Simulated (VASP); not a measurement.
# AsPRh4 (R-3m) in VASP: single point with r2SCAN

Aim: the single point of AsPRh4 with r2SCAN.

Everything below comes from runs of VASP 6.6.1. Logs are shortened: lines on timing, memory, paths and dates and some standing lists are left out, and cuts for length are marked.

## (1) Starting point

Symmetry: R-3m, No. 166, trigonal system. Conventional cell: a = 3.960 Å, b = 3.960 Å, c = 19.443 Å, α = 90.00°, β = 90.00°, γ = 120.00°. Around P (site symmetry -3m) lie 8 Rh at 2.37 to 2.41 Å. As (site symmetry -3m) has 8 Rh at 2.45 to 2.48 Å as nearest neighbours. Rh (site symmetry 3m) is surrounded by 3 P at 2.41 Å and 1 As at 2.48 Å and 3 Rh at 2.74 Å. Around Rh (site symmetry 3m) lie 1 P at 2.37 Å and 3 As at 2.45 Å.

The cell comes from a database or a generator and needn't be the stable form of this composition.

## (2) Single point, r2SCAN

POSCAR reads:

```
AsPRh4
1.0
    1.9801487331      1.1432394041      6.4809457644
   -1.9801487331      1.1432394041      6.4809457644
    0.0000000000     -2.2864788081      6.4809457644
P As Rh
1 1 4
Direct
    0.0000000000      0.0000000000      0.0000000000
    0.5000000000      0.5000000000      0.5000000000
    0.3721972400      0.3721972400      0.3721972400
    0.8783423400      0.8783423400      0.8783423400
    0.1216576600      0.1216576600      0.1216576600
    0.6278027600      0.6278027600      0.6278027600
```

INCAR.step1 reads:

```
ALGO = Normal
EDIFF = 1E-4
ENCUT = 520
GGA = PE
ISMEAR = 0
LASPH = True
LCHARG = False
LREAL = False
LWAVE = True
NBANDS = 44
NELM = 100
PREC = Accurate
SIGMA = 0.1
```

INCAR.step2 reads:

```
ALGO = Normal
EDIFF = 1E-6
ENCUT = 520
ISIF = 2
ISMEAR = 0
ISTART = 1
LASPH = True
LCHARG = True
LELF = True
LMIXTAU = True
LREAL = False
LVHAR = True
LWAVE = False
METAGGA = R2SCAN
NBANDS = 44
NELM = 100
PREC = Accurate
SIGMA = 0.1
```

KPOINTS reads:

```
k-points
0
Gamma
  6 6 6
```

Potentials or basis: VASP PAW PBE potentials, release 64 (P, As, Rh_pv).

On the command line:

```
> cat potpaw_PBE.64/P/POTCAR potpaw_PBE.64/As/POTCAR potpaw_PBE.64/Rh_pv/POTCAR > POTCAR
> cp INCAR.step1 INCAR
> mpirun -np 1 vasp_std > vasp.out
> cp INCAR.step2 INCAR
> mpirun -np 1 vasp_std > vasp.out
```

OUTCAR:

```text
EDIFF = 1E-6
   ENCUT = 520
   ISIF = 2
   ISMEAR = 0
   ISTART = 1
   LASPH = True
   LREAL = False
   METAGGA = R2SCAN
   NELM = 100
   PREC = Accurate

 ion  position               nearest neighbor table
   1  0.000  0.000  0.000-   4 2.37   5 2.37   6 2.41   3 2.41   6 2.41   6 2.41   3 2.41   3 2.41

   2  0.500  0.500  0.500-   5 2.45   4 2.45   5 2.45   5 2.45   4 2.45   4 2.45   6 2.48   3 2.48

   3  0.372  0.372  0.372-   1 2.41   1 2.41   1 2.41   2 2.48   6 2.74   6 2.74   6 2.74   5 2.80
                             5 2.80   5 2.80
   4  0.878  0.878  0.878-   1 2.37   2 2.45   2 2.45   2 2.45   6 2.80   6 2.80   6 2.80   5 2.88
                             5 2.88   5 2.88
   5  0.122  0.122  0.122-   1 2.37   2 2.45   2 2.45   2 2.45   3 2.80   3 2.80   3 2.80   4 2.88
                             4 2.88   4 2.88
   6  0.628  0.628  0.628-   1 2.41   1 2.41   1 2.41   2 2.48   3 2.74   3 2.74   3 2.74   4 2.80
                             4 2.80   4 2.80

  LATTYP: Found a trigonal (rhomboedric) cell.
 ALAT       =     6.8724554085
 COS(alpha) =     0.8339641924

  Lattice vectors:

 A1 = (   1.9801487331,   1.1432394041,   6.4809457644)
 A2 = (  -1.9801487331,   1.1432394041,   6.4809457644)
 A3 = (   0.0000000000,  -2.2864788081,   6.4809457644)

Analysis of symmetry for initial positions (statically):
=====================================================================
 Subroutine PRICEL returns:
 Original cell was already a primitive cell.

 Routine SETGRP: Setting up the symmetry group for a
 trigonal (rhombohedral) supercell.

 Subroutine GETGRP returns: Found 12 space group operations
 (whereof 12 operations were pure point group operations)
 out of a pool of 12 trial point group operations.

The static configuration has the point symmetry D_3d.

Analysis of symmetry for dynamics (positions and initial velocities):
=====================================================================
 Subroutine PRICEL returns:
 Original cell was already a primitive cell.

 Routine SETGRP: Setting up the symmetry group for a
 trigonal (rhombohedral) supercell.

 Subroutine GETGRP returns: Found 12 space group operations
 (whereof 12 operations were pure point group operations)
 out of a pool of 12 trial point group operations.

The dynamic configuration has the point symmetry D_3d.

 Subroutine INISYM returns: Found 12 space group operations
 (whereof 12 operations are pure point group operations),
[... 107 lines left out ...]
   NSW    =      0    number of steps for IOM
   IBRION =     -1    ionic relax: 0-MD 1-quasi-New 2-CG
   NFREE  =      0    steps in history (QN), initial steepest desc. (CG)
   ISIF   =      2    stress and relaxation
   ISYM   =      2    0-nonsym 1-usesym 2-fastsym
   POTIM  = 0.5000    time-step for ionic-motion
   TEBEG  =    0.0;   TEEND  =   0.0 temperature during run
   PSTRESS=    0.0 pullay stress
   NELECT =      70.0000    total number of electrons
   NUPDOWN=      -1.0000    fix difference up-down
   EMIN   =  10.00;   EMAX   =-10.00  energy-range for DOS
   EFERMI =   0.00;   METHOD = LEGACY
   ISMEAR =     0;   SIGMA  =   0.10  broadening in eV -4-tet -1-fermi 0-gaus
   EFERMI_NEDOS =   21; number of points for ismear=-14 and -15
   IALGO  =     38    algorithm
   IMIX   =      4    mixing-type and parameters
     AMIX     =   0.40;   BMIX     =  1.00
     AMIX_MAG =   1.60;   BMIX_MAG =  1.00
  volume/ion in A,a.u.               =      14.67        99.01
  Fermi-wavevector in a.u.,A,eV,Ry     =   1.516699  2.866145 31.298499  2.300375
  Thomas-Fermi vector in A             =   2.626053
   LORBIT       =      0    0 simple, 1 ext, 2 COOP (PROOUT), +10 PAW based schemes
   METAGGA = R2SCAN    functional components
   LHFCALC =     F    Hartree Fock is set to
   AEXX    =    0.0000 exact exchange contribution
   IVDW    =     0    specifies the selected vdW correction
   LEPSILON=     F    determine dielectric tensor
   LRPA    =     F    only Hartree local field effects (RPA)
 non-spin polarized calculation
 Gauss-broadening in eV      SIGMA  =   0.10
  energy-cutoff  :      520.00
  volume of cell :       88.03
 maximum number of plane-waves:      2413
 NGX is ok and might be reduce to    54
   NGX = 25   NGY = 25   NGZ = 25

 number of electron      69.9999999 magnetization

 Free energy of the ion-electron system (eV)
  ---------------------------------------------------
  ext. energy  EPLUGINS =         0.00000000
  ---------------------------------------------------
  free energy    TOTEN  =      -124.28534750 eV

  energy without entropy =     -124.27802967  energy(sigma->0) =     -124.28168859

 E-fermi :  10.1107     XC(G=0): -13.6283

 val. band max:       10.1091712888   @ k =   0.3333   0.3333   0.1667
 cond. band min:      10.1556288899   @ k =   0.1667   0.1667  -0.0000
 fundamental gap:      0.0464576011
 Fermi energy:        10.1107004265

 k-point     1 :       0.0000    0.0000    0.0000
  band No.  band energies     occupation
      1     -37.8054      2.00000
      2     -37.7964      2.00000
      3     -37.7964      2.00000
      4     -37.7064      2.00000
      5     -37.6924      2.00000
      6     -37.6916      2.00000
[... 1117 lines left out ...]
     43      17.8346      0.00000
     44      18.2769      0.00000

 [... further k-points ...]

------------------------ aborting loop because EDIFF is reached ----------------------------------------

  FORCE on cell =-STRESS in cart. coord.  units (eV):
  Direction    XX          YY          ZZ          XY          YZ          ZX
  --------------------------------------------------------------------------------------
  -------------------------------------------------------------------------------------
  Total        0.0779367      0.0779367     -0.2209491      0.0000000     -0.0000000      0.0000000
  in kB        1.4184962      1.4184962     -4.0214092      0.0000000     -0.0000000      0.0000000
  external PRESSURE =      -0.3948056 kB  Pullay stress =       0.0000000 kB

 VOLUME and BASIS-vectors are now :
 -----------------------------------------------------------------------------
  energy-cutoff  :      520.00
  volume of cell :       88.03
      direct lattice vectors                 reciprocal lattice vectors
     1.980148733  1.143239404  6.480945764     0.252506285  0.145784572  0.051432823
    -1.980148733  1.143239404  6.480945764    -0.252506285  0.145784572  0.051432823
     0.000000000 -2.286478808  6.480945764     0.000000000 -0.291569143  0.051432823

 POSITION                                       TOTAL-FORCE (eV/Angst)
 -----------------------------------------------------------------------------------
      0.00000      0.00000      0.00000         0.000000     -0.000000     -0.000000
      0.00000      0.00000      9.72142         0.000000     -0.000000     -0.000000
      0.00000      0.00000      7.23657         0.000000     -0.000000     -0.057639
      0.00000      0.00000     17.07747         0.000000      0.000000      0.026401
      0.00000      0.00000      2.36537         0.000000     -0.000000     -0.026401
      0.00000      0.00000     12.20627         0.000000      0.000000      0.057639
 -----------------------------------------------------------------------------------
    total drift:                               -0.000000      0.000000     -0.000000

  FREE ENERGIE OF THE ION-ELECTRON SYSTEM (eV)
  ---------------------------------------------------
  free  energy   TOTEN  =      -124.2853475044 eV

  energy  without entropy=     -124.2780296728  energy(sigma->0) =     -124.28168859
```

OSZICAR.step1:

```text
N       E                     dE             d eps       ncg     rms          rms(c)
DAV:   1     0.834108570968E+03    0.83411E+03   -0.41914E+04  2824   0.171E+03
DAV:   2    -0.103488381216E+02   -0.84446E+03   -0.82274E+03  2940   0.529E+02
DAV:   3    -0.435218478487E+02   -0.33173E+02   -0.32532E+02  3224   0.107E+02
DAV:   4    -0.440308706147E+02   -0.50902E+00   -0.50763E+00  3128   0.132E+01
DAV:   5    -0.440384669465E+02   -0.75963E-02   -0.75950E-02  3280   0.161E+00    0.221E+01
DAV:   6    -0.428125266109E+02    0.12259E+01   -0.72487E+00  3100   0.173E+01    0.853E+00
DAV:   7    -0.427293197347E+02    0.83207E-01   -0.82487E-01  3024   0.739E+00    0.577E+00
DAV:   8    -0.427851831037E+02   -0.55863E-01   -0.67733E-01  3192   0.927E+00    0.281E+00
DAV:   9    -0.426793884621E+02    0.10579E+00   -0.32210E-01  3176   0.502E+00    0.642E-01
DAV:  10    -0.426799867917E+02   -0.59833E-03   -0.12784E-02  3076   0.700E-01    0.473E-01
DAV:  11    -0.426801653444E+02   -0.17855E-03   -0.14735E-03  2916   0.422E-01    0.129E-01
DAV:  12    -0.426800101440E+02    0.15520E-03   -0.50008E-04  2440   0.298E-01    0.288E-02
DAV:  13    -0.426800049484E+02    0.51956E-05   -0.55254E-05  1640   0.502E-02
   1 F= -.42680005E+02 E0= -.42676148E+02  d E =-.771324E-02
```

It took 22 min on 1 thread of Intel Xeon Platinum 8488C (Sapphire Rapids), shared host; peak memory 0.46 GiB.

What came out:

```
Free energy            : -124.2853 eV
Pressure               : 0.0 GPa
Largest force          : 0.058 eV/Å
Band gap on the k mesh : none (metal or under the smearing width)
```

Forces on the atoms (eV/Å):
```
P    0.000  0.000  0.000
As   0.000  0.000  0.000
Rh   0.000  0.000 -0.058
Rh   0.000  0.000  0.026
Rh   0.000  0.000 -0.026
Rh   0.000  0.000  0.058
```

Stress tensor (GPa, compression positive):
```
 0.14  0.00  0.00
 0.00  0.14  0.00
 0.00  0.00 -0.40
```

Caveat: the PAW data sets were made with another functional, which shifts forces and pressure a little.
